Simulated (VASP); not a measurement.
# YZn (Pm-3m) in VASP: single point with PBEsol

Aim: the single point of YZn with PBEsol.

All numbers are computed with VASP 6.6.1; they aren't measurements. Logs are shortened: lines on timing, memory, paths and dates and some standing lists are left out, and cuts for length are marked.

**1. The cell of the first run**

It takes space group Pm-3m (No. 221, cubic). Conventional cell: a = 3.522 Å, b = 3.522 Å, c = 3.522 Å, α = 90.00°, β = 90.00°, γ = 90.00°. Y (site symmetry m-3m) has 8 Zn at 3.05 Å as nearest neighbours. Zn (site symmetry m-3m) is surrounded by 8 Y at 3.05 Å.

**2. Single point, PBEsol (cell and atoms relaxed by PAW)**

INCAR reads:

```
SYSTEM = YZn
PREC = Accurate ; ENCUT = 520
EDIFF = 1E-6 ; ISMEAR = -1
SIGMA = 0.1 ; LREAL = .FALSE.
LASPH = .TRUE. ; NELM = 60
ALGO = Normal ; ISIF = 2
LWAVE = .FALSE. ; LCHARG = .TRUE.
GGA = PS ; LELF = .TRUE.
LVHAR = .TRUE. ; NBANDS = 18
```

KPOINTS reads:

```
regular mesh
0
G
  10 10 10
  0 0 0
```

POSCAR reads:

```
YZn
1.0
    3.5218384791      0.0000000000      0.0000000000
    0.0000000000      3.5218384791      0.0000000000
    0.0000000000      0.0000000000      3.5218384791
Y Zn
1 1
Direct
    0.0000000000      0.0000000000      0.0000000000
    0.5000000000      0.5000000000      0.5000000000
```

Potentials or basis: VASP PAW PBE potentials, release 64 (Y_sv, Zn).

Run with:

```console
> cat potpaw_PBE.64/Y_sv/POTCAR potpaw_PBE.64/Zn/POTCAR > POTCAR
> mpirun -np 1 vasp_std > vasp.out
```

OUTCAR:

```text
SYSTEM = YZn
   PREC = Accurate
   ENCUT = 520
   EDIFF = 1E-6
   ISMEAR = -1
   LREAL = .FALSE.
   LASPH = .TRUE.
   NELM = 60
   ISIF = 2
   GGA = PS

 ion  position               nearest neighbor table
   1  0.000  0.000  0.000-   2 3.05   2 3.05   2 3.05   2 3.05   2 3.05   2 3.05   2 3.05   2 3.05

   2  0.500  0.500  0.500-   1 3.05   1 3.05   1 3.05   1 3.05   1 3.05   1 3.05   1 3.05   1 3.05

  LATTYP: Found a simple cubic cell.
 ALAT       =     3.5218384791

  Lattice vectors:

 A1 = (   3.5218384791,   0.0000000000,   0.0000000000)
 A2 = (   0.0000000000,   3.5218384791,   0.0000000000)
 A3 = (   0.0000000000,   0.0000000000,   3.5218384791)

Analysis of symmetry for initial positions (statically):
=====================================================================
 Subroutine PRICEL returns:
 Original cell was already a primitive cell.

 Routine SETGRP: Setting up the symmetry group for a
 simple cubic supercell.

 Subroutine GETGRP returns: Found 48 space group operations
 (whereof 48 operations were pure point group operations)
 out of a pool of 48 trial point group operations.

The static configuration has the point symmetry O_h .

Analysis of symmetry for dynamics (positions and initial velocities):
=====================================================================
 Subroutine PRICEL returns:
 Original cell was already a primitive cell.

 Routine SETGRP: Setting up the symmetry group for a
 simple cubic supercell.

 Subroutine GETGRP returns: Found 48 space group operations
 (whereof 48 operations were pure point group operations)
 out of a pool of 48 trial point group operations.

The dynamic configuration has the point symmetry O_h .

 Subroutine INISYM returns: Found 48 space group operations
 (whereof 48 operations are pure point group operations),
 and found     1 'primitive' translations

----------------------------------------------------------------------------------------

                                     Primitive cell

  volume of cell :      43.6826

  direct lattice vectors                    reciprocal lattice vectors
     3.521838479  0.000000000  0.000000000     0.283942607  0.000000000  0.000000000
     0.000000000  3.521838479  0.000000000     0.000000000  0.283942607  0.000000000
     0.000000000  0.000000000  3.521838479     0.000000000  0.000000000  0.283942607

  length of vectors
     3.521838479  3.521838479  3.521838479     0.283942607  0.283942607  0.283942607

  position of ions in fractional coordinates (direct lattice)
     0.000000000  0.000000000  0.000000000
     0.500000000  0.500000000  0.500000000

  ion indices of the primitive-cell ions
   primitive index   ion index
                 1           1
                 2           2

----------------------------------------------------------------------------------------

 KPOINTS: regular mesh

Automatic generation of k-mesh.
 Grid dimensions read from file:
 generate k-points for:   10   10   10

 Generating k-lattice:

  Cartesian coordinates                     Fractional coordinates (reciprocal lattice)
     0.028394261  0.000000000  0.000000000     0.100000000  0.000000000  0.000000000
     0.000000000  0.028394261  0.000000000     0.000000000  0.100000000  0.000000000
     0.000000000  0.000000000  0.028394261     0.000000000  0.000000000  0.100000000

  Length of vectors
     0.028394261  0.028394261  0.028394261

  Shift w.r.t. Gamma in fractional coordinates (k-lattice)
     0.000000000  0.000000000  0.000000000

 Subroutine IBZKPT returns following result:
 ===========================================

 Found     56 irreducible k-points:

 Following reciprocal coordinates:
            Coordinates               Weight
  0.000000  0.000000  0.000000      1.000000
  0.100000  0.000000  0.000000      6.000000
  0.200000  0.000000  0.000000      6.000000
  0.300000  0.000000  0.000000      6.000000
  0.400000  0.000000  0.000000      6.000000
  0.500000  0.000000  0.000000      3.000000
[... 16 lines left out ...]
  0.200000  0.100000  0.100000     24.000000
  0.300000  0.100000  0.100000     24.000000
 [... further k-points ...]
   k-points           NKPTS =     56   k-points in BZ     NKDIM =     56   number of bands    NBANDS=     18
   number of dos      NEDOS =    301   number of ions     NIONS =      2
   total plane-waves  NPLWV =  21952
   dimension x,y,z NGX =    28 NGY =   28 NGZ =   28
   dimension x,y,z NGXF=    56 NGYF=   56 NGZF=   56
   ions per type =               1   1
   NGX,Y,Z   is equivalent  to a cutoff of  13.22, 13.22, 13.22 a.u.
   NGXF,Y,Z  is equivalent  to a cutoff of  26.43, 26.43, 26.43 a.u.
 SYSTEM =  YZn
   PREC   = accura    normal or accurate (medium, high low for compatibility)
   ISTART =      0    job   : 0-new  1-cont  2-samecut
   ICHARG =      2    charge: 1-file 2-atom 10-const
   ISPIN  =      1    spin polarized calculation?
   LNONCOLLINEAR =      F non collinear calculations
   LSORBIT =      F    spin-orbit coupling
   LASPH  =      T    aspherical Exc in radial PAW
   ENCUT  =  520.0 eV  38.22 Ry    6.18 a.u.   6.55  6.55  6.55*2*pi/ulx,y,z
   NELM   =     60;   NELMIN=  2; NELMDL= -5     # of ELM steps
   EDIFF  = 0.1E-05   stopping-criterion for ELM
   LREAL  =      F    real-space projection
   EDIFFG = 0.1E-04   stopping-criterion for IOM
   NSW    =      0    number of steps for IOM
   IBRION =     -1    ionic relax: 0-MD 1-quasi-New 2-CG
   NFREE  =      0    steps in history (QN), initial steepest desc. (CG)
   ISIF   =      2    stress and relaxation
   ISYM   =      2    0-nonsym 1-usesym 2-fastsym
   POTIM  = 0.5000    time-step for ionic-motion
   TEBEG  =    0.0;   TEEND  =   0.0 temperature during run
   PSTRESS=    0.0 pullay stress
   NELECT =      23.0000    total number of electrons
   NUPDOWN=      -1.0000    fix difference up-down
   EMIN   =  10.00;   EMAX   =-10.00  energy-range for DOS
   EFERMI =   0.00;   METHOD = LEGACY
   ISMEAR =    -1;   SIGMA  =   0.10  broadening in eV -4-tet -1-fermi 0-gaus
   EFERMI_NEDOS =   21; number of points for ismear=-14 and -15
   IALGO  =     38    algorithm
   IMIX   =      4    mixing-type and parameters
     AMIX     =   0.40;   BMIX     =  1.00
     AMIX_MAG =   1.60;   BMIX_MAG =  1.00
  volume/ion in A,a.u.               =      21.84       147.39
  Fermi-wavevector in a.u.,A,eV,Ry     =   1.321949  2.498121 23.776847  1.747549
  Thomas-Fermi vector in A             =   2.451666
   LORBIT       =      0    0 simple, 1 ext, 2 COOP (PROOUT), +10 PAW based schemes
   GGA     = PS    functional components
   LHFCALC =     F    Hartree Fock is set to
   AEXX    =    0.0000 exact exchange contribution
   IVDW    =     0    specifies the selected vdW correction
   LEPSILON=     F    determine dielectric tensor
   LRPA    =     F    only Hartree local field effects (RPA)
 non-spin polarized calculation
  energy-cutoff  :      520.00
  volume of cell :       43.68
 maximum number of plane-waves:      1208
 NGX is ok and might be reduce to    28
   NGX = 13   NGY = 13   NGZ = 13

 number of electron      23.0000026 magnetization

 Free energy of the ion-electron system (eV)
  ---------------------------------------------------
  ext. energy  EPLUGINS =         0.00000000
  ---------------------------------------------------
  free energy    TOTEN  =        -9.16272155 eV

  energy without entropy =       -9.09335408  energy(sigma->0) =       -9.12803782

 E-fermi :   3.2674     XC(G=0): -10.6760

 val. band max:        3.2662083729   @ k =   0.5000   0.4000   0.0000
 cond. band min:       3.2783789154   @ k =   0.2000   0.2000   0.2000
 fundamental gap:      0.0121705424
 Fermi energy:         3.2673935691

 k-point     1 :       0.0000    0.0000    0.0000
  band No.  band energies     occupation
      1     -39.2266      2.00000
      2     -19.0931      2.00000
      3     -19.0931      2.00000
      4     -19.0931      2.00000
      5      -3.9199      2.00000
      6      -3.8690      2.00000
[... 10 lines left out ...]
     17       8.1239      0.00000
     18       8.1239      0.00000

 k-point     2 :       0.1000    0.0000    0.0000
  band No.  band energies     occupation
      1     -39.2238      2.00000
      2     -19.1328      2.00000
      3     -19.0898      2.00000
      4     -19.0898      2.00000
      5      -3.8619      2.00000
      6      -3.8503      2.00000
[... 10 lines left out ...]
     17       9.0898      0.00000
     18       9.0898      0.00000

 k-point     3 :       0.2000    0.0000    0.0000
  band No.  band energies     occupation
      1     -39.2165      2.00000
      2     -19.2353      2.00000
      3     -19.0811      2.00000
      4     -19.0811      2.00000
      5      -3.8433      2.00000
      6      -3.7996      2.00000
[... 10 lines left out ...]
     17      10.2815      0.00000
     18      10.2815      0.00000

 k-point     4 :       0.3000    0.0000    0.0000
  band No.  band energies     occupation
      1     -39.2075      2.00000
      2     -19.3589      2.00000
      3     -19.0704      2.00000
      4     -19.0704      2.00000
      5      -3.8202      2.00000
      6      -3.7394      2.00000
[... 375 lines left out ...]
      4     -19.1226      2.00000
      5      -3.8281      2.00000
      6      -3.8281      2.00000
[... 10 lines left out ...]
     17       9.0710      0.00000
     18       9.3430      0.00000

 k-point    23 :       0.2000    0.1000    0.1000
  band No.  band energies     occupation
      1     -39.2111      2.00000
      2     -19.2270      2.00000
      3     -19.1184      2.00000
      4     -19.1135      2.00000
      5      -3.8132      2.00000
      6      -3.7773      2.00000
[... 10 lines left out ...]
     17       9.9825      0.00000
     18      10.2718      0.00000

 k-point    24 :       0.3000    0.1000    0.1000
  band No.  band energies     occupation
      1     -39.2021      2.00000
      2     -19.3486      2.00000
      3     -19.1063      2.00000
      4     -19.1023      2.00000
      5      -3.7949      2.00000
      6      -3.7231      2.00000
[... 10 lines left out ...]
     17      10.6834      0.00000
     18      11.4030      0.00000

 [... further k-points ...]

------------------------ aborting loop because EDIFF is reached ----------------------------------------

  FORCE on cell =-STRESS in cart. coord.  units (eV):
  Direction    XX          YY          ZZ          XY          YZ          ZX
  --------------------------------------------------------------------------------------
  -------------------------------------------------------------------------------------
  Total       -0.0124340     -0.0124340     -0.0124340     -0.0000000     -0.0000000      0.0000000
  in kB       -0.4560495     -0.4560495     -0.4560495     -0.0000000     -0.0000000      0.0000000
  external PRESSURE =      -0.4560495 kB  Pullay stress =       0.0000000 kB

 VOLUME and BASIS-vectors are now :
 -----------------------------------------------------------------------------
  energy-cutoff  :      520.00
  volume of cell :       43.68
      direct lattice vectors                 reciprocal lattice vectors
     3.521838479  0.000000000  0.000000000     0.283942607  0.000000000  0.000000000
     0.000000000  3.521838479  0.000000000     0.000000000  0.283942607  0.000000000
     0.000000000  0.000000000  3.521838479     0.000000000  0.000000000  0.283942607

 POSITION                                       TOTAL-FORCE (eV/Angst)
 -----------------------------------------------------------------------------------
      0.00000      0.00000      0.00000         0.000000      0.000000      0.000000
      1.76092      1.76092      1.76092         0.000000      0.000000      0.000000
 -----------------------------------------------------------------------------------
    total drift:                                0.000000      0.000000      0.000000

  FREE ENERGIE OF THE ION-ELECTRON SYSTEM (eV)
  ---------------------------------------------------
  free  energy   TOTEN  =        -9.1627215536 eV

  energy  without entropy=       -9.0933540777  energy(sigma->0) =       -9.12803782
```

Wall time 38 s (1 thread of AMD EPYC 7R13 (Zen 3), shared host); peak memory 0.17 GiB.

Results:

| Quantity | Value |
| --- | --- |
| Free energy | -9.1627 eV |
| Pressure | 0.0 GPa |
| Band gap on the k mesh | none (metal or under the smearing width) |

Caveat: the PAW data sets were made with another functional, which shifts forces and pressure a little.
